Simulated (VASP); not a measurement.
# YTe (Fm-3m) in VASP: notebook, part 3 of 3

VASP 6.6.1. Earlier steps stand in the parts before.

**4. Electric field gradients, PBEsol (28.87 Å³/atom)**

This run uses another cell than the first one, of 28.87 Å³/atom.

Contents of INCAR:

```
SYSTEM = YTe
PREC = Accurate ; ENCUT = 520
EDIFF = 1E-8 ; ISMEAR = -1
SIGMA = 0.05 ; LREAL = .False.
LASPH = .True. ; NELM = 100
ALGO = Normal ; ISIF = 2
LWAVE = .False. ; LCHARG = .False.
GGA = PS ; LEFG = .True.
NBANDS = 16
```

Contents of KPOINTS:

```
Automatic mesh
0
Gamma
  12 12 12
  0 0 0
```

Contents of POSCAR:

```
YTe
1.0
    0.0000000000      3.0676827074      3.0676827074
    3.0676827074      0.0000000000      3.0676827074
    3.0676827074      3.0676827074      0.0000000000
Y Te
1 1
Direct
    0.0000000000      0.0000000000      0.0000000000
    0.5000000000      0.5000000000      0.5000000000
```

Potentials or basis: VASP PAW PBE potentials, release 64 (Y_sv, Te).

Run with:

```sh
> cat potpaw_PBE.64/Y_sv/POTCAR potpaw_PBE.64/Te/POTCAR > POTCAR
> mpirun -np 1 vasp_std > vasp.out
```

OUTCAR:

```text
SYSTEM = YTe
   PREC = Accurate
   ENCUT = 520
   EDIFF = 1E-8
   ISMEAR = -1
   LREAL = .False.
   LASPH = .True.
   NELM = 100
   ISIF = 2
   GGA = PS

 ion  position               nearest neighbor table
   1  0.000  0.000  0.000-   2 3.07   2 3.07   2 3.07   2 3.07   2 3.07   2 3.07
   2  0.500  0.500  0.500-   1 3.07   1 3.07   1 3.07   1 3.07   1 3.07   1 3.07

  LATTYP: Found a face centered cubic cell.
 ALAT       =     6.1353654148

  Lattice vectors:

 A1 = (   0.0000000000,   3.0676827074,   3.0676827074)
 A2 = (   3.0676827074,   0.0000000000,   3.0676827074)
 A3 = (   3.0676827074,   3.0676827074,   0.0000000000)

Analysis of symmetry for initial positions (statically):
=====================================================================
 Subroutine PRICEL returns:
 Original cell was already a primitive cell.

 Routine SETGRP: Setting up the symmetry group for a
 face centered cubic supercell.

 Subroutine GETGRP returns: Found 48 space group operations
 (whereof 48 operations were pure point group operations)
 out of a pool of 48 trial point group operations.

The static configuration has the point symmetry O_h .

Analysis of symmetry for dynamics (positions and initial velocities):
=====================================================================
 Subroutine PRICEL returns:
 Original cell was already a primitive cell.

 Routine SETGRP: Setting up the symmetry group for a
 face centered cubic supercell.

 Subroutine GETGRP returns: Found 48 space group operations
 (whereof 48 operations were pure point group operations)
 out of a pool of 48 trial point group operations.

The dynamic configuration has the point symmetry O_h .

 Subroutine INISYM returns: Found 48 space group operations
 (whereof 48 operations are pure point group operations),
 and found     1 'primitive' translations

----------------------------------------------------------------------------------------

                                     Primitive cell

  volume of cell :      57.7379

  direct lattice vectors                    reciprocal lattice vectors
     0.000000000  3.067682707  3.067682707    -0.162989477  0.162989477  0.162989477
     3.067682707  0.000000000  3.067682707     0.162989477 -0.162989477  0.162989477
     3.067682707  3.067682707  0.000000000     0.162989477  0.162989477 -0.162989477

  length of vectors
     4.338358490  4.338358490  4.338358490     0.282306055  0.282306055  0.282306055

  position of ions in fractional coordinates (direct lattice)
     0.000000000  0.000000000  0.000000000
     0.500000000  0.500000000  0.500000000

  ion indices of the primitive-cell ions
   primitive index   ion index
                 1           1
                 2           2

----------------------------------------------------------------------------------------

 KPOINTS: Automatic mesh

Automatic generation of k-mesh.
[... 66 lines left out ...]
   EDIFF  = 0.1E-07   stopping-criterion for ELM
   LREAL  =      F    real-space projection
   EDIFFG = 0.1E-06   stopping-criterion for IOM
   NSW    =      0    number of steps for IOM
   IBRION =     -1    ionic relax: 0-MD 1-quasi-New 2-CG
   NFREE  =      0    steps in history (QN), initial steepest desc. (CG)
   ISIF   =      2    stress and relaxation
   ISYM   =      2    0-nonsym 1-usesym 2-fastsym
   POTIM  = 0.5000    time-step for ionic-motion
   TEBEG  =    0.0;   TEEND  =   0.0 temperature during run
   PSTRESS=    0.0 pullay stress
   NELECT =      17.0000    total number of electrons
   NUPDOWN=      -1.0000    fix difference up-down
   EMIN   =  10.00;   EMAX   =-10.00  energy-range for DOS
   EFERMI =   0.00;   METHOD = LEGACY
   ISMEAR =    -1;   SIGMA  =   0.05  broadening in eV -4-tet -1-fermi 0-gaus
   EFERMI_NEDOS =   21; number of points for ismear=-14 and -15
   IALGO  =     38    algorithm
   IMIX   =      4    mixing-type and parameters
     AMIX     =   0.40;   BMIX     =  1.00
     AMIX_MAG =   1.60;   BMIX_MAG =  1.00
  volume/ion in A,a.u.               =      28.87       194.82
  Fermi-wavevector in a.u.,A,eV,Ry     =   1.089107  2.058115 16.138617  1.186155
  Thomas-Fermi vector in A             =   2.225303
   LORBIT       =      0    0 simple, 1 ext, 2 COOP (PROOUT), +10 PAW based schemes
   GGA     = PS    functional components
   LHFCALC =     F    Hartree Fock is set to
   AEXX    =    0.0000 exact exchange contribution
   IVDW    =     0    specifies the selected vdW correction
   LEPSILON=     F    determine dielectric tensor
   LRPA    =     F    only Hartree local field effects (RPA)
 non-spin polarized calculation
  energy-cutoff  :      520.00
  volume of cell :       57.74
 maximum number of plane-waves:      1588
   NGX = 17   NGY = 17   NGZ = 17

 number of electron      17.0000000 magnetization

 Free energy of the ion-electron system (eV)
  ---------------------------------------------------
  ext. energy  EPLUGINS =         0.00000000
  ---------------------------------------------------
  free energy    TOTEN  =       -13.09003036 eV

  energy without entropy =      -13.08294713  energy(sigma->0) =      -13.08648874

 E-fermi :   6.7246     XC(G=0):  -9.9556

 val. band max:        6.6419888083   @ k =   0.5000   0.2500   0.0833
 cond. band min:       6.7271492783   @ k =   0.1667   0.0000   0.0000
 fundamental gap:      0.0851604699
 Fermi energy:         6.7246131539

 k-point     1 :       0.0000    0.0000    0.0000
  band No.  band energies     occupation
      1     -37.0287      2.00000
      2     -17.0392      2.00000
      3     -17.0392      2.00000
      4     -17.0392      2.00000
      5      -6.4789      2.00000
      6       4.5071      2.00000
[... 433 lines left out ...]
      3     -17.0674      2.00000
      4     -17.0496      2.00000
      5      -5.4279      2.00000
      6       0.7591      2.00000
[... 8 lines left out ...]
     15      12.6787      0.00000
     16      13.0301      0.00000

 [... further k-points ...]
[... 5 lines left out ...]
  --------------------------------------------------------------------------------------
  -------------------------------------------------------------------------------------
  Total       -0.6216769     -0.6216769     -0.6216769     -0.0000000      0.0000000      0.0000000
  in kB      -17.2509880    -17.2509880    -17.2509880     -0.0000000      0.0000000      0.0000000
  external PRESSURE =     -17.2509880 kB  Pullay stress =       0.0000000 kB

 VOLUME and BASIS-vectors are now :
 -----------------------------------------------------------------------------
  energy-cutoff  :      520.00
  volume of cell :       57.74
      direct lattice vectors                 reciprocal lattice vectors
     0.000000000  3.067682707  3.067682707    -0.162989477  0.162989477  0.162989477
     3.067682707  0.000000000  3.067682707     0.162989477 -0.162989477  0.162989477
     3.067682707  3.067682707  0.000000000     0.162989477  0.162989477 -0.162989477

 POSITION                                       TOTAL-FORCE (eV/Angst)
 -----------------------------------------------------------------------------------
      0.00000      0.00000      0.00000        -0.000000     -0.000000      0.000000
      3.06768      3.06768      3.06768         0.000000      0.000000     -0.000000
 -----------------------------------------------------------------------------------
    total drift:                                0.000000     -0.000000     -0.000000

  FREE ENERGIE OF THE ION-ELECTRON SYSTEM (eV)
  ---------------------------------------------------
  free  energy   TOTEN  =       -13.0900303563 eV

  energy  without entropy=      -13.0829471281  energy(sigma->0) =      -13.08648874

 Electric field gradients (V/A^2)
---------------------------------------------------------------------
 ion       V_xx      V_yy      V_zz      V_xy      V_xz      V_yz
---------------------------------------------------------------------
   1      -0.000    -0.000     0.000     0.000     0.000     0.000
   2       0.000    -0.000     0.000     0.000     0.000     0.000
---------------------------------------------------------------------

 Electric field gradients after diagonalization (V/A^2)
 (convention: |V_zz| > |V_xx| > |V_yy|)
----------------------------------------------------------------------
 ion       V_xx      V_yy      V_zz     asymmetry (V_yy - V_xx)/ V_zz
----------------------------------------------------------------------
   1      -0.000    -0.000     0.000       0.000
   2      -0.000    -0.000     0.000       0.000
----------------------------------------------------------------------

           NMR quadrupolar parameters

 Cq : quadrupolar parameter    Cq=e*Q*V_zz/h
 eta: asymmetry parameters     (V_yy - V_xx)/ V_zz
 Q  : nuclear electric quadrupole moment in mb (millibarn)
----------------------------------------------------------------------
 ion       Cq(MHz)       eta       Q (mb)
----------------------------------------------------------------------
   1       0.000       0.000       1.000
   2       0.000       0.000       1.000
----------------------------------------------------------------------
```

OSZICAR:

```text
N       E                     dE             d eps       ncg     rms          rms(c)
DAV:   1     0.544555347940E+02    0.54456E+02   -0.74534E+03  2304   0.932E+02
DAV:   2    -0.105699836032E+02   -0.65026E+02   -0.61548E+02  3104   0.189E+02
DAV:   3    -0.135216968938E+02   -0.29517E+01   -0.29343E+01  3248   0.309E+01
DAV:   4    -0.136149682872E+02   -0.93271E-01   -0.93227E-01  3080   0.539E+00
DAV:   5    -0.136163642237E+02   -0.13959E-02   -0.13959E-02  3200   0.574E-01    0.221E+01
DAV:   6    -0.131579011680E+02    0.45846E+00   -0.59641E-01  2672   0.430E+00    0.158E+01
DAV:   7    -0.131096396276E+02    0.48262E-01   -0.45905E-01  3128   0.376E+00    0.316E+00
DAV:   8    -0.130907429574E+02    0.18897E-01   -0.11713E-01  2472   0.203E+00    0.335E-01
DAV:   9    -0.130902189929E+02    0.52396E-03   -0.56177E-03  2776   0.496E-01    0.242E-01
DAV:  10    -0.130900369408E+02    0.18205E-03   -0.59346E-04  2952   0.137E-01    0.177E-01
DAV:  11    -0.130900302501E+02    0.66907E-05   -0.75522E-05  2768   0.663E-02    0.538E-02
DAV:  12    -0.130900306854E+02   -0.43529E-06   -0.82608E-06  3000   0.193E-02    0.459E-02
DAV:  13    -0.130900309273E+02   -0.24187E-06   -0.81208E-06  3752   0.171E-02    0.159E-02
DAV:  14    -0.130900306573E+02    0.26999E-06   -0.62804E-07  2936   0.540E-03    0.780E-03
DAV:  15    -0.130900303620E+02    0.29531E-06   -0.29865E-07  3600   0.302E-03    0.104E-03
DAV:  16    -0.130900303563E+02    0.56932E-08   -0.69423E-09  1992   0.521E-04
   1 F= -.13090030E+02 E0= -.13086489E+02  d E =-.708323E-02
```

stdout:

```text
POSCAR found type information on POSCAR Y Te
 POSCAR found :  2 types and       2 ions
 scaLAPACK will be used
 -----------------------------------------------------------------------------
|                                                                             |
|                                                                             |
|     You enforced a specific xc type in the INCAR file but a different       |
|     I HOPE YOU KNOW WHAT YOU ARE DOING!                                     |
|                                                                             |
 -----------------------------------------------------------------------------

 LDA part: xc-table for (Slater+PW92), standard interpolation
 POSCAR, INCAR and KPOINTS ok, starting setup
 FFT: planning ... GRIDC
 FFT: planning ... GRID_SOFT
 FFT: planning ... GRID
 WAVECAR not read
 entering main loop
ion   1

ion   2
```

Wall time 1.7 min (1 thread of Intel Xeon 8259CL, shared host); peak memory 0.24 GiB.

Results:

* Free energy: -13.0900 eV
* Pressure: -1.7 GPa
* Band gap on the k mesh: zero (an odd number of electrons rules out a gap without spin polarisation)
* Largest electric field gradient by atom: under 0.05 V/Å² on every atom

Levels at points of the mesh, in eV from the Fermi level:
| k point | band 5 | band 6 | band 7 | band 8 | band 9 | band 10 | band 11 | band 12 | band 13 | band 14 |
| --- | --- | --- | --- | --- | --- | --- | --- | --- | --- | --- |
| (0.00, 0.00, 0.00) | -13.20 | -2.22 | -2.22 | -2.22 | -0.27 | -0.27 | -0.27 | 0.32 | 0.32 | 1.28 |
| (0.50, 0.00, 0.00) | -12.11 | -6.30 | -4.13 | -4.13 | 1.51 | 1.72 | 1.72 | 1.85 | 4.47 | 4.47 |
| (0.50, 0.50, 0.00) | -12.39 | -5.12 | -3.34 | -3.34 | -1.90 | 1.22 | 1.35 | 2.48 | 2.48 | 3.15 |

Caveat: the PAW data sets were made with another functional, which shifts forces and pressure a little; spin-orbit coupling is left out, which moves the levels of the heavy elements.

**5. Electric field gradients, PBEsol (29.44 Å³/atom)**

This run uses another cell than the first one, of 29.44 Å³/atom.

Contents of INCAR:

```
SYSTEM = YTe
ALGO = Normal
EDIFF = 1E-8
ENCUT = 520
GGA = PS
ISIF = 2
ISMEAR = -1
LASPH = .True.
LCHARG = .False.
LEFG = .True.
LREAL = .False.
LWAVE = .False.
NBANDS = 16
NELM = 80
PREC = Accurate
SIGMA = 0.05
```

Contents of KPOINTS:

```
k-points
0
Gamma
  12 12 12
  0 0 0
```

Contents of POSCAR:

```
YTe
1.0
    0.0000000000      3.0876032831      3.0876032831
    3.0876032831      0.0000000000      3.0876032831
    3.0876032831      3.0876032831      0.0000000000
Y Te
1 1
Direct
    0.0000000000      0.0000000000      0.0000000000
    0.5000000000      0.5000000000      0.5000000000
```

Potentials or basis: VASP PAW PBE potentials, release 64 (Y_sv, Te).

Run with:

```sh
> cat potpaw_PBE.64/Y_sv/POTCAR potpaw_PBE.64/Te/POTCAR > POTCAR
> mpirun -np 1 vasp_std > vasp.out
```

OUTCAR:

```text
SYSTEM = YTe
   EDIFF = 1E-8
   ENCUT = 520
   GGA = PS
   ISIF = 2
   ISMEAR = -1
   LASPH = .True.
   LREAL = .False.
   NELM = 80
   PREC = Accurate

 ion  position               nearest neighbor table
   1  0.000  0.000  0.000-   2 3.09   2 3.09   2 3.09   2 3.09   2 3.09   2 3.09
   2  0.500  0.500  0.500-   1 3.09   1 3.09   1 3.09   1 3.09   1 3.09   1 3.09

  LATTYP: Found a face centered cubic cell.
 ALAT       =     6.1752065662

  Lattice vectors:

 A1 = (   0.0000000000,   3.0876032831,   3.0876032831)
[... 668 lines left out ...]
  ---------------------------------------------------
  free  energy   TOTEN  =       -13.0738082467 eV

  energy  without entropy=      -13.0664273604  energy(sigma->0) =      -13.07011780

 Electric field gradients (V/A^2)
---------------------------------------------------------------------
 ion       V_xx      V_yy      V_zz      V_xy      V_xz      V_yz
---------------------------------------------------------------------
   1       0.000    -0.000    -0.000     0.000     0.000     0.000
   2      -0.000    -0.000    -0.000     0.000     0.000     0.000
---------------------------------------------------------------------

 Electric field gradients after diagonalization (V/A^2)
 (convention: |V_zz| > |V_xx| > |V_yy|)
----------------------------------------------------------------------
 ion       V_xx      V_yy      V_zz     asymmetry (V_yy - V_xx)/ V_zz
----------------------------------------------------------------------
   1      -0.000    -0.000     0.000       0.000
   2      -0.000    -0.000     0.000       0.000
----------------------------------------------------------------------

           NMR quadrupolar parameters

 Cq : quadrupolar parameter    Cq=e*Q*V_zz/h
 eta: asymmetry parameters     (V_yy - V_xx)/ V_zz
 Q  : nuclear electric quadrupole moment in mb (millibarn)
----------------------------------------------------------------------
 ion       Cq(MHz)       eta       Q (mb)
----------------------------------------------------------------------
   1       0.000       0.000       1.000
   2       0.000       0.000       1.000
----------------------------------------------------------------------
```

Wall time 94 s (1 thread of Intel Xeon 8259CL, shared host); peak memory 0.24 GiB.

What came out:

```
Free energy                             : -13.0738 eV
Pressure                                : -2.9 GPa
Band gap on the k mesh                  : zero (an odd number of electrons rules out a gap without spin polarisation)
Largest electric field gradient by atom : under 0.05 V/Å² on every atom
```

Caveat: the PAW data sets were made with another functional, which shifts forces and pressure a little; spin-orbit coupling is left out, which moves the levels of the heavy elements.

**6. The runs side by side**

| cell | gap on the mesh (eV) | pressure (GPa) |
| --- | --- | --- |
| a = 4.324 Å, angles 60.0°, 2 atoms | none | -1.1 |
| a = 4.338 Å, angles 60.0°, 2 atoms | none | -1.7 |
| a = 4.367 Å, angles 60.0°, 2 atoms | none | -2.9 |

Alike in all rows: task electric field gradients; level PBEsol; potentials or basis VASP PAW PBE potentials, release 64 (Y_sv, Te); no spin polarisation; k mesh 12 × 12 × 12; cutoff (eV) 520; smearing fermi-dirac 0.05 eV.

Caveats: the PAW data sets were made with another functional, which shifts forces and pressure a little; spin-orbit coupling is left out, which moves the levels of the heavy elements.

Total energies depend on the potentials used, so only differences within one code and one set of settings carry meaning.

The gap in the log of VASP goes by the Fermi energy; the results here count the filled bands.